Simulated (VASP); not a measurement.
# K2TeBr6 in VASP: a series of runs

The runs below take K2TeBr6 through single point, with PBEsol.

All numbers are computed with VASP 6.6.1; they aren't measurements. Logs are shortened: lines on timing, memory, paths and dates and some standing lists are left out, and cuts for length are marked.

## 1. The cell of the first run

Symmetry: Fm-3m, No. 225, cubic system. Conventional cell: a = 10.780 Å, b = 10.780 Å, c = 10.780 Å, α = 90.00°, β = 90.00°, γ = 90.00°. Within 5.0 Å of K (site symmetry -43m) lie 12 Br at 3.81 Å and 4 Te at 4.67 Å. Within 3.5 Å of Te (site symmetry m-3m) lie 6 Br at 2.68 Å. Br (site symmetry 4mm) has 1 Te at 2.68 Å within 3.5 Å.

## 2. Single point, PBEsol

Input file INCAR:

```
SYSTEM = K2TeBr6
PREC     = Accurate       ! precision mode
ENCUT    = 520            ! plane-wave cutoff, eV
EDIFF    = 1E-7           ! SCF threshold, eV
ISMEAR   = 0              ! smearing method
SIGMA    = 0.1            ! smearing width, eV
LREAL    = .False.        ! projectors in reciprocal space
LASPH    = .True.         ! aspherical terms in the spheres
NELM     = 80             ! most SCF steps
ALGO     = Normal         ! electronic algorithm
ISIF     = 2              ! what is computed and relaxed
LWAVE    = .False.        ! write WAVECAR
LCHARG   = .False.        ! write CHGCAR
GGA      = PS             ! functional
NBANDS   = 43             ! bands
```

Input file KPOINTS:

```
Automatic mesh
0
Gamma
  4 4 4
  0 0 0
```

Input file POSCAR:

```
K2TeBr6
1.0
    0.0000000000      5.3900000000      5.3900000000
    5.3900000000      0.0000000000      5.3900000000
    5.3900000000      5.3900000000      0.0000000000
K Te Br
2 1 6
Direct
    0.2500000000      0.2500000000      0.2500000000
    0.7500000000      0.7500000000      0.7500000000
    0.0000000000      0.0000000000      0.0000000000
    0.7518000000      0.2482000000      0.2482000000
    0.2482000000      0.7518000000      0.2482000000
    0.2482000000      0.7518000000      0.7518000000
    0.7518000000      0.2482000000      0.7518000000
    0.2482000000      0.2482000000      0.7518000000
    0.7518000000      0.7518000000      0.2482000000
```

Potentials or basis: VASP PAW PBE potentials, release 64 (K_sv, Te, Br).

The run is started by

```sh
$ cat potpaw_PBE.64/K_sv/POTCAR potpaw_PBE.64/Te/POTCAR potpaw_PBE.64/Br/POTCAR > POTCAR
$ mpirun -np 1 vasp_std > vasp.out
```

OUTCAR:

```text
SYSTEM = K2TeBr6
   PREC = Accurate
   ENCUT = 520
   EDIFF = 1E-7
   ISMEAR = 0
   LREAL = .False.
   LASPH = .True.
   NELM = 80
   ISIF = 2
   GGA = PS

 ion  position               nearest neighbor table
   1  0.250  0.250  0.250-
   2  0.750  0.750  0.750-
   3  0.000  0.000  0.000-   4 2.68   5 2.68   6 2.68   7 2.68   8 2.68   9 2.68
   4  0.752  0.248  0.248-   3 2.68
   5  0.248  0.752  0.248-   3 2.68
   6  0.248  0.752  0.752-   3 2.68
   7  0.752  0.248  0.752-   3 2.68
   8  0.248  0.248  0.752-   3 2.68
   9  0.752  0.752  0.248-   3 2.68

  LATTYP: Found a face centered cubic cell.
 ALAT       =    10.7800000000

  Lattice vectors:

 A1 = (   0.0000000000,   5.3900000000,   5.3900000000)
 A2 = (   5.3900000000,   0.0000000000,   5.3900000000)
 A3 = (   5.3900000000,   5.3900000000,   0.0000000000)

Analysis of symmetry for initial positions (statically):
=====================================================================
 Subroutine PRICEL returns:
 Original cell was already a primitive cell.

 Routine SETGRP: Setting up the symmetry group for a
 face centered cubic supercell.

 Subroutine GETGRP returns: Found 48 space group operations
 (whereof 48 operations were pure point group operations)
 out of a pool of 48 trial point group operations.

The static configuration has the point symmetry O_h .

Analysis of symmetry for dynamics (positions and initial velocities):
=====================================================================
 Subroutine PRICEL returns:
 Original cell was already a primitive cell.

 Routine SETGRP: Setting up the symmetry group for a
 face centered cubic supercell.

 Subroutine GETGRP returns: Found 48 space group operations
 (whereof 48 operations were pure point group operations)
 out of a pool of 48 trial point group operations.

The dynamic configuration has the point symmetry O_h .

 Subroutine INISYM returns: Found 48 space group operations
 (whereof 48 operations are pure point group operations),
 and found     1 'primitive' translations

----------------------------------------------------------------------------------------

                                     Primitive cell

  volume of cell :     313.1816

  direct lattice vectors                    reciprocal lattice vectors
[... 89 lines left out ...]
   NFREE  =      0    steps in history (QN), initial steepest desc. (CG)
   ISIF   =      2    stress and relaxation
   ISYM   =      2    0-nonsym 1-usesym 2-fastsym
   POTIM  = 0.5000    time-step for ionic-motion
   TEBEG  =    0.0;   TEEND  =   0.0 temperature during run
   PSTRESS=    0.0 pullay stress
   NELECT =      66.0000    total number of electrons
   NUPDOWN=      -1.0000    fix difference up-down
   EMIN   =  10.00;   EMAX   =-10.00  energy-range for DOS
   EFERMI =   0.00;   METHOD = LEGACY
   ISMEAR =     0;   SIGMA  =   0.10  broadening in eV -4-tet -1-fermi 0-gaus
   EFERMI_NEDOS =   21; number of points for ismear=-14 and -15
   IALGO  =     38    algorithm
   IMIX   =      4    mixing-type and parameters
     AMIX     =   0.40;   BMIX     =  1.00
     AMIX_MAG =   1.60;   BMIX_MAG =  1.00
  volume/ion in A,a.u.               =      34.80       234.83
  Fermi-wavevector in a.u.,A,eV,Ry     =   0.974221  1.841010 12.913372  0.949106
  Thomas-Fermi vector in A             =   2.104663
   LORBIT       =      0    0 simple, 1 ext, 2 COOP (PROOUT), +10 PAW based schemes
   GGA     = PS    functional components
   LHFCALC =     F    Hartree Fock is set to
   AEXX    =    0.0000 exact exchange contribution
   IVDW    =     0    specifies the selected vdW correction
   LEPSILON=     F    determine dielectric tensor
   LRPA    =     F    only Hartree local field effects (RPA)
 non-spin polarized calculation
 Gauss-broadening in eV      SIGMA  =   0.10
  energy-cutoff  :      520.00
  volume of cell :      313.18
 maximum number of plane-waves:      8452
 NGX is ok and might be reduce to    60
   NGX = 29   NGY = 29   NGZ = 29

 number of electron      66.0000004 magnetization

 Free energy of the ion-electron system (eV)
  ---------------------------------------------------
  ext. energy  EPLUGINS =         0.00000000
  ---------------------------------------------------
  free energy    TOTEN  =       -25.92250011 eV

  energy without entropy =      -25.92250011  energy(sigma->0) =      -25.92250011

 E-fermi :   0.6446     XC(G=0):  -7.9126

 val. band max:        0.1647455441   @ k =  -0.2500   0.5000   0.2500
 cond. band min:       2.1137651333   @ k =   0.5000   0.0000   0.0000
 fundamental gap:      1.9490195892
 Fermi energy:         0.6446176557

 k-point     1 :       0.0000    0.0000    0.0000
  band No.  band energies     occupation
      1     -28.9199      2.00000
      2     -28.9194      2.00000
      3     -14.7621      2.00000
      4     -13.6221      2.00000
      5     -13.6221      2.00000
      6     -13.6221      2.00000
[... 357 lines left out ...]
     42       7.2261      0.00000
     43       7.3121      0.00000

------------------------ aborting loop because EDIFF is reached ----------------------------------------

  FORCE on cell =-STRESS in cart. coord.  units (eV):
  Direction    XX          YY          ZZ          XY          YZ          ZX
  --------------------------------------------------------------------------------------
  -------------------------------------------------------------------------------------
  Total        0.2420883      0.2420883      0.2420883     -0.0000000     -0.0000000      0.0000000
  in kB        1.2384774      1.2384774      1.2384774     -0.0000000     -0.0000000      0.0000000
  external PRESSURE =       1.2384774 kB  Pullay stress =       0.0000000 kB

 VOLUME and BASIS-vectors are now :
 -----------------------------------------------------------------------------
  energy-cutoff  :      520.00
  volume of cell :      313.18
      direct lattice vectors                 reciprocal lattice vectors
     0.000000000  5.390000000  5.390000000    -0.092764378  0.092764378  0.092764378
     5.390000000  0.000000000  5.390000000     0.092764378 -0.092764378  0.092764378
     5.390000000  5.390000000  0.000000000     0.092764378  0.092764378 -0.092764378

 POSITION                                       TOTAL-FORCE (eV/Angst)
 -----------------------------------------------------------------------------------
      2.69500      2.69500      2.69500        -0.000000     -0.000000      0.000000
      8.08500      8.08500      8.08500        -0.000000     -0.000000     -0.000000
      0.00000      0.00000      0.00000        -0.000000      0.000000      0.000000
      2.67560      5.39000      5.39000         0.271399      0.000000      0.000000
      5.39000      2.67560      5.39000        -0.000000      0.271399      0.000000
      8.10440      5.39000      5.39000        -0.271399      0.000000      0.000000
      5.39000      8.10440      5.39000        -0.000000     -0.271399      0.000000
      5.39000      5.39000      2.67560        -0.000000      0.000000      0.271399
      5.39000      5.39000      8.10440        -0.000000      0.000000     -0.271399
 -----------------------------------------------------------------------------------
    total drift:                               -0.000000     -0.000000     -0.000000

  FREE ENERGIE OF THE ION-ELECTRON SYSTEM (eV)
  ---------------------------------------------------
  free  energy   TOTEN  =       -25.9225001079 eV

  energy  without entropy=      -25.9225001079  energy(sigma->0) =      -25.92250011
```

OSZICAR:

```text
N       E                     dE             d eps       ncg     rms          rms(c)
DAV:   1     0.462724970935E+03    0.46272E+03   -0.27524E+04   688   0.129E+03
DAV:   2     0.154930985763E+02   -0.44723E+03   -0.43679E+03   923   0.276E+02
DAV:   3    -0.263808492757E+02   -0.41874E+02   -0.41685E+02   976   0.827E+01
[... 11 lines left out ...]
DAV:  15    -0.259224994376E+02    0.54594E-06   -0.80621E-06   821   0.111E-02    0.426E-02
DAV:  16    -0.259224996693E+02   -0.23173E-06   -0.93621E-07   992   0.315E-03    0.285E-02
DAV:  17    -0.259225000408E+02   -0.37150E-06   -0.21776E-07   656   0.178E-03    0.638E-03
DAV:  18    -0.259225001496E+02   -0.10881E-06   -0.60893E-08   479   0.906E-04    0.242E-03
DAV:  19    -0.259225001079E+02    0.41729E-07   -0.15118E-08   479   0.511E-04
   1 F= -.25922500E+02 E0= -.25922500E+02  d E =-.706369E-12
```

Wall time 2 min (1 thread of Intel Xeon Platinum 8559C (Emerald Rapids), shared host); peak memory 0.53 GiB.

Results:

```yaml
Free_energy: -25.9225 eV
Pressure: 0.1 GPa
Largest_force: 0.271 eV/Å
Band_gap_on_the_k_mesh: 1.95 eV (least direct gap 2.23 eV)
```

Forces on the atoms (eV/Å):
```
K    0.000  0.000  0.000
K    0.000  0.000  0.000
Te   0.000  0.000  0.000
Br   0.271  0.000  0.000
Br   0.000  0.271  0.000
Br  -0.271  0.000  0.000
Br   0.000 -0.271  0.000
Br   0.000  0.000  0.271
Br   0.000  0.000 -0.271
```

Caveat: the PAW data sets were made with another functional, which shifts forces and pressure a little; spin-orbit coupling is left out, which moves the levels of the heavy elements. A k mesh can miss the band edges.

## 3. Single point, PBEsol

This run uses another cell than the first one, of 33.30 Å³/atom.

Input file INCAR:

```
SYSTEM = K2TeBr6
PREC     = Accurate       ! precision mode
ENCUT    = 520            ! plane-wave cutoff, eV
EDIFF    = 1E-6           ! SCF threshold, eV
ISMEAR   = 0              ! smearing method
SIGMA    = 0.02           ! smearing width, eV
LREAL    = .FALSE.        ! projectors in reciprocal space
LASPH    = .TRUE.         ! aspherical terms in the spheres
NELM     = 60             ! most SCF steps
ALGO     = Normal         ! electronic algorithm
ISIF     = 2              ! what is computed and relaxed
LWAVE    = .FALSE.        ! write WAVECAR
LCHARG   = .FALSE.        ! write CHGCAR
GGA      = PS             ! functional
NBANDS   = 43             ! bands
```

Input file KPOINTS:

```
Automatic mesh
0
G
  6 6 6
  0 0 0
```

Input file POSCAR:

```
K2TeBr6
1.0
    0.0000000000      5.3117733140      5.3117733140
    5.3117733140      0.0000000000      5.3117733140
    5.3117733140      5.3117733140      0.0000000000
K Te Br
2 1 6
Direct
    0.2500000000      0.2500000000      0.2500000000
    0.7500000000      0.7500000000      0.7500000000
    0.0000000000      0.0000000000      0.0000000000
    0.7462116184      0.2537883816      0.2537883816
    0.2537883816      0.7462116184      0.2537883816
    0.2537883816      0.7462116184      0.7462116184
    0.7462116184      0.2537883816      0.7462116184
    0.2537883816      0.2537883816      0.7462116184
    0.7462116184      0.7462116184      0.2537883816
```

Potentials or basis: VASP PAW PBE potentials, release 64 (K_sv, Te, Br).

The run is started by

```sh
$ cat potpaw_PBE.64/K_sv/POTCAR potpaw_PBE.64/Te/POTCAR potpaw_PBE.64/Br/POTCAR > POTCAR
$ mpirun -np 1 vasp_std > vasp.out
```

Run time: 2.2 min. Hardware: 1 thread of Intel Xeon Platinum 8559C (Emerald Rapids), shared host; peak memory 0.52 GiB.

Results (log left out):

```yaml
Free_energy: -25.9671 eV
Pressure: 0.0 GPa
Largest_force: 0.004 eV/Å
Band_gap_on_the_k_mesh: 1.76 eV (least direct gap 2.10 eV)
```

Forces in eV/Å, atoms in the order of the input:
```
K    0.000  0.000  0.000
K    0.000  0.000  0.000
Te   0.000  0.000  0.000
Br   0.004  0.000  0.000
Br   0.000  0.004  0.000
Br  -0.004  0.000  0.000
Br   0.000 -0.004  0.000
Br   0.000  0.000  0.004
Br   0.000  0.000 -0.004
```

Levels at points of the mesh, in eV from the valence-band top:
| k point | band 31 | band 32 | band 33 | band 34 | band 35 | band 36 |
| --- | --- | --- | --- | --- | --- | --- |
| (0.00, 0.00, 0.00) | -0.39 | -0.39 | -0.39 | 2.39 | 2.39 | 2.39 |
| (0.50, 0.00, 0.00) | -0.79 | -0.79 | -0.34 | 1.76 | 3.24 | 3.24 |
| (0.50, 0.50, 0.00) | -1.13 | -0.41 | 0.00 | 2.79 | 2.79 | 3.05 |

Caveat: the PAW data sets were made with another functional, which shifts forces and pressure a little; spin-orbit coupling is left out, which moves the levels of the heavy elements. A hybrid or GW would open this gap; PBEsol tends to underestimate it.

## 4. Single point, PBEsol

This run uses another cell than the first one, of 33.32 Å³/atom.

Input file INCAR:

```
  PREC = Accurate
  ENCUT = 520
  EDIFF = 1E-6
  ISMEAR = 0
  SIGMA = 0.02
  LREAL = F
  LASPH = T
  NELM = 80
  ALGO = Normal
  ISIF = 2
  LWAVE = F
  LCHARG = F
  GGA = PS
  NBANDS = 43
```

Input file KPOINTS:

```
Automatic mesh
0
Gamma
  6 6 6
```

Input file POSCAR:

```
K2TeBr6
1.0
   -3.7566137667      3.7566137667      5.3121841010
    3.7566137667     -3.7566137667      5.3121841010
    3.7566137667      3.7566137667     -5.3121841010
K Te Br
2 1 6
Direct
    0.2500000000      0.7500000000      0.5000000000
    0.7500000000      0.2500000000      0.5000000000
    0.0000000000      0.0000000000      0.0000000000
    0.2537796308      0.2537796308      0.0000000000
    0.7462203692      0.7462203692      0.0000000000
    0.2537618056      0.2537618056      0.5075236113
    0.2537618056      0.7462381944      0.0000000000
    0.7462381944      0.7462381944      0.4924763887
    0.7462381944      0.2537618056      0.0000000000
```

Potentials or basis: VASP PAW PBE potentials, release 64 (K_sv, Te, Br).

The run is started by

```sh
$ cat potpaw_PBE.64/K_sv/POTCAR potpaw_PBE.64/Te/POTCAR potpaw_PBE.64/Br/POTCAR > POTCAR
$ mpirun -np 1 vasp_std > vasp.out
```

OUTCAR:

```text
PREC = Accurate
   ENCUT = 520
   EDIFF = 1E-6
   ISMEAR = 0
   LREAL = F
   LASPH = T
   NELM = 80
   ISIF = 2
   GGA = PS

 ion  position               nearest neighbor table
   1  0.250  0.750  0.500-
   2  0.750  0.250  0.500-
   3  0.000  0.000  0.000-   4 2.70   5 2.70   7 2.70   9 2.70   6 2.70   8 2.70
   4  0.254  0.254  0.000-   3 2.70
   5  0.746  0.746  0.000-   3 2.70
   6  0.254  0.254  0.508-   3 2.70
   7  0.254  0.746  0.000-   3 2.70
   8  0.746  0.746  0.492-   3 2.70
   9  0.746  0.254  0.000-   3 2.70

  LATTYP: Found a body centered tetragonal cell.
 ALAT       =     7.5132275334
 C/A-ratio  =     1.4140884400

  Lattice vectors:

 A1 = (  -3.7566137667,   3.7566137667,   5.3121841010)
 A2 = (   3.7566137667,  -3.7566137667,   5.3121841010)
 A3 = (   3.7566137667,   3.7566137667,  -5.3121841010)

Analysis of symmetry for initial positions (statically):
=====================================================================
[... 192 lines left out ...]

 k-point     1 :       0.0000    0.0000    0.0000
  band No.  band energies     occupation
      1     -28.5633      2.00000
      2     -28.5625      2.00000
      3     -14.4785      2.00000
      4     -13.3667      2.00000
      5     -13.3667      2.00000
      6     -13.3666      2.00000
[... 1093 lines left out ...]
     42       7.0547      0.00000
     43       7.2249      0.00000

 [... further k-points ...]

------------------------ aborting loop because EDIFF is reached ----------------------------------------

  FORCE on cell =-STRESS in cart. coord.  units (eV):
  Direction    XX          YY          ZZ          XY          YZ          ZX
  --------------------------------------------------------------------------------------
  -------------------------------------------------------------------------------------
  Total        0.0338663      0.0338663      0.0361241      0.0000000      0.0000000      0.0000000
  in kB        0.1809474      0.1809474      0.1930107      0.0000000      0.0000000      0.0000000
  external PRESSURE =       0.1849685 kB  Pullay stress =       0.0000000 kB

 VOLUME and BASIS-vectors are now :
 -----------------------------------------------------------------------------
  energy-cutoff  :      520.00
  volume of cell :      299.87
      direct lattice vectors                 reciprocal lattice vectors
    -3.756613767  3.756613767  5.312184101     0.000000000  0.133098591  0.094123244
     3.756613767 -3.756613767  5.312184101     0.133098591  0.000000000  0.094123244
     3.756613767  3.756613767 -5.312184101     0.133098591  0.133098591  0.000000000

 POSITION                                       TOTAL-FORCE (eV/Angst)
 -----------------------------------------------------------------------------------
      3.75661     -0.00000      2.65609        -0.000000     -0.000000     -0.000000
     -0.00000      3.75661      2.65609        -0.000000      0.000000     -0.000000
      0.00000      0.00000      0.00000        -0.000000      0.000000     -0.000000
      0.00000      0.00000      2.69625        -0.000000      0.000000      0.003032
      0.00000      0.00000      7.92812        -0.000000     -0.000000     -0.003032
      1.90657      1.90657     -0.00000         0.002053      0.002053      0.000000
      1.85004     -1.85004      5.31218        -0.002053      0.002053     -0.000000
      1.85004      1.85004      5.31218        -0.002053     -0.002053     -0.000000
     -1.85004      1.85004      5.31218         0.002053     -0.002053     -0.000000
 -----------------------------------------------------------------------------------
    total drift:                               -0.000000     -0.000000      0.000000

  FREE ENERGIE OF THE ION-ELECTRON SYSTEM (eV)
  ---------------------------------------------------
  free  energy   TOTEN  =       -25.9671198176 eV

  energy  without entropy=      -25.9671198176  energy(sigma->0) =      -25.96711982
```

Run time: 9.2 min. Hardware: 1 thread of Intel Xeon 8481C, shared host; peak memory 0.62 GiB.

Results:

| Quantity | Value |
| --- | --- |
| Free energy | -25.9671 eV |
| Pressure | 0.0 GPa |
| Largest force | 0.003 eV/Å |
| Band gap on the k mesh | 1.76 eV (least direct gap 2.10 eV) |

Forces on the atoms (eV/Å):
```
K    0.000  0.000  0.000
K    0.000  0.000  0.000
Te   0.000  0.000  0.000
Br   0.000  0.000  0.003
Br   0.000  0.000 -0.003
Br   0.002  0.002  0.000
Br  -0.002  0.002  0.000
Br  -0.002 -0.002  0.000
Br   0.002 -0.002  0.000
```

Levels at points of the mesh, in eV from the valence-band top:
| k point | band 29 | band 30 | band 31 | band 32 | band 33 | band 34 | band 35 | band 36 | band 37 | band 38 |
| --- | --- | --- | --- | --- | --- | --- | --- | --- | --- | --- |
| (0.00, 0.00, 0.00) | -1.07 | -1.07 | -0.39 | -0.39 | -0.39 | 2.39 | 2.39 | 2.39 | 3.80 | 4.90 |
| (0.50, 0.00, 0.00) | -0.84 | -0.80 | -0.79 | -0.79 | -0.34 | 1.76 | 3.24 | 3.24 | 5.37 | 5.43 |
| (0.50, 0.50, 0.00) | -1.33 | -1.13 | -1.13 | -0.41 | 0.00 | 2.79 | 2.79 | 3.05 | 5.81 | 5.98 |
| (0.50, 0.50, 0.50) | -1.33 | -1.13 | -1.13 | -0.41 | 0.00 | 2.79 | 2.79 | 3.05 | 5.81 | 5.98 |

Caveat: the PAW data sets were made with another functional, which shifts forces and pressure a little; spin-orbit coupling is left out, which moves the levels of the heavy elements.

## 5. The runs side by side

| cell | k mesh | smearing | gap on the mesh (eV) | pressure (GPa) |
| --- | --- | --- | --- | --- |
| a = 7.623 Å, angles 60.0°, 9 atoms, atomic positions A | 4 × 4 × 4 | gaussian 0.1 eV | 1.95 | 0.1 |
| a = 7.512 Å, angles 60.0°, 9 atoms, atomic positions B | 6 × 6 × 6 | gaussian 0.02 eV | 1.76 | 0.0 |
| a = 7.513 Å, angles 120.0, 120.0, 90.0°, 9 atoms, atomic positions C | 6 × 6 × 6 | gaussian 0.02 eV | 1.76 | 0.0 |

Alike in all rows: task single point; level PBEsol; potentials or basis VASP PAW PBE potentials, release 64 (K_sv, Te, Br); no spin polarisation; cutoff (eV) 520.

Caveats: the PAW data sets were made with another functional, which shifts forces and pressure a little; spin-orbit coupling is left out, which moves the levels of the heavy elements.

Total energies depend on the potentials used, so only differences within one code and one set of settings carry meaning.
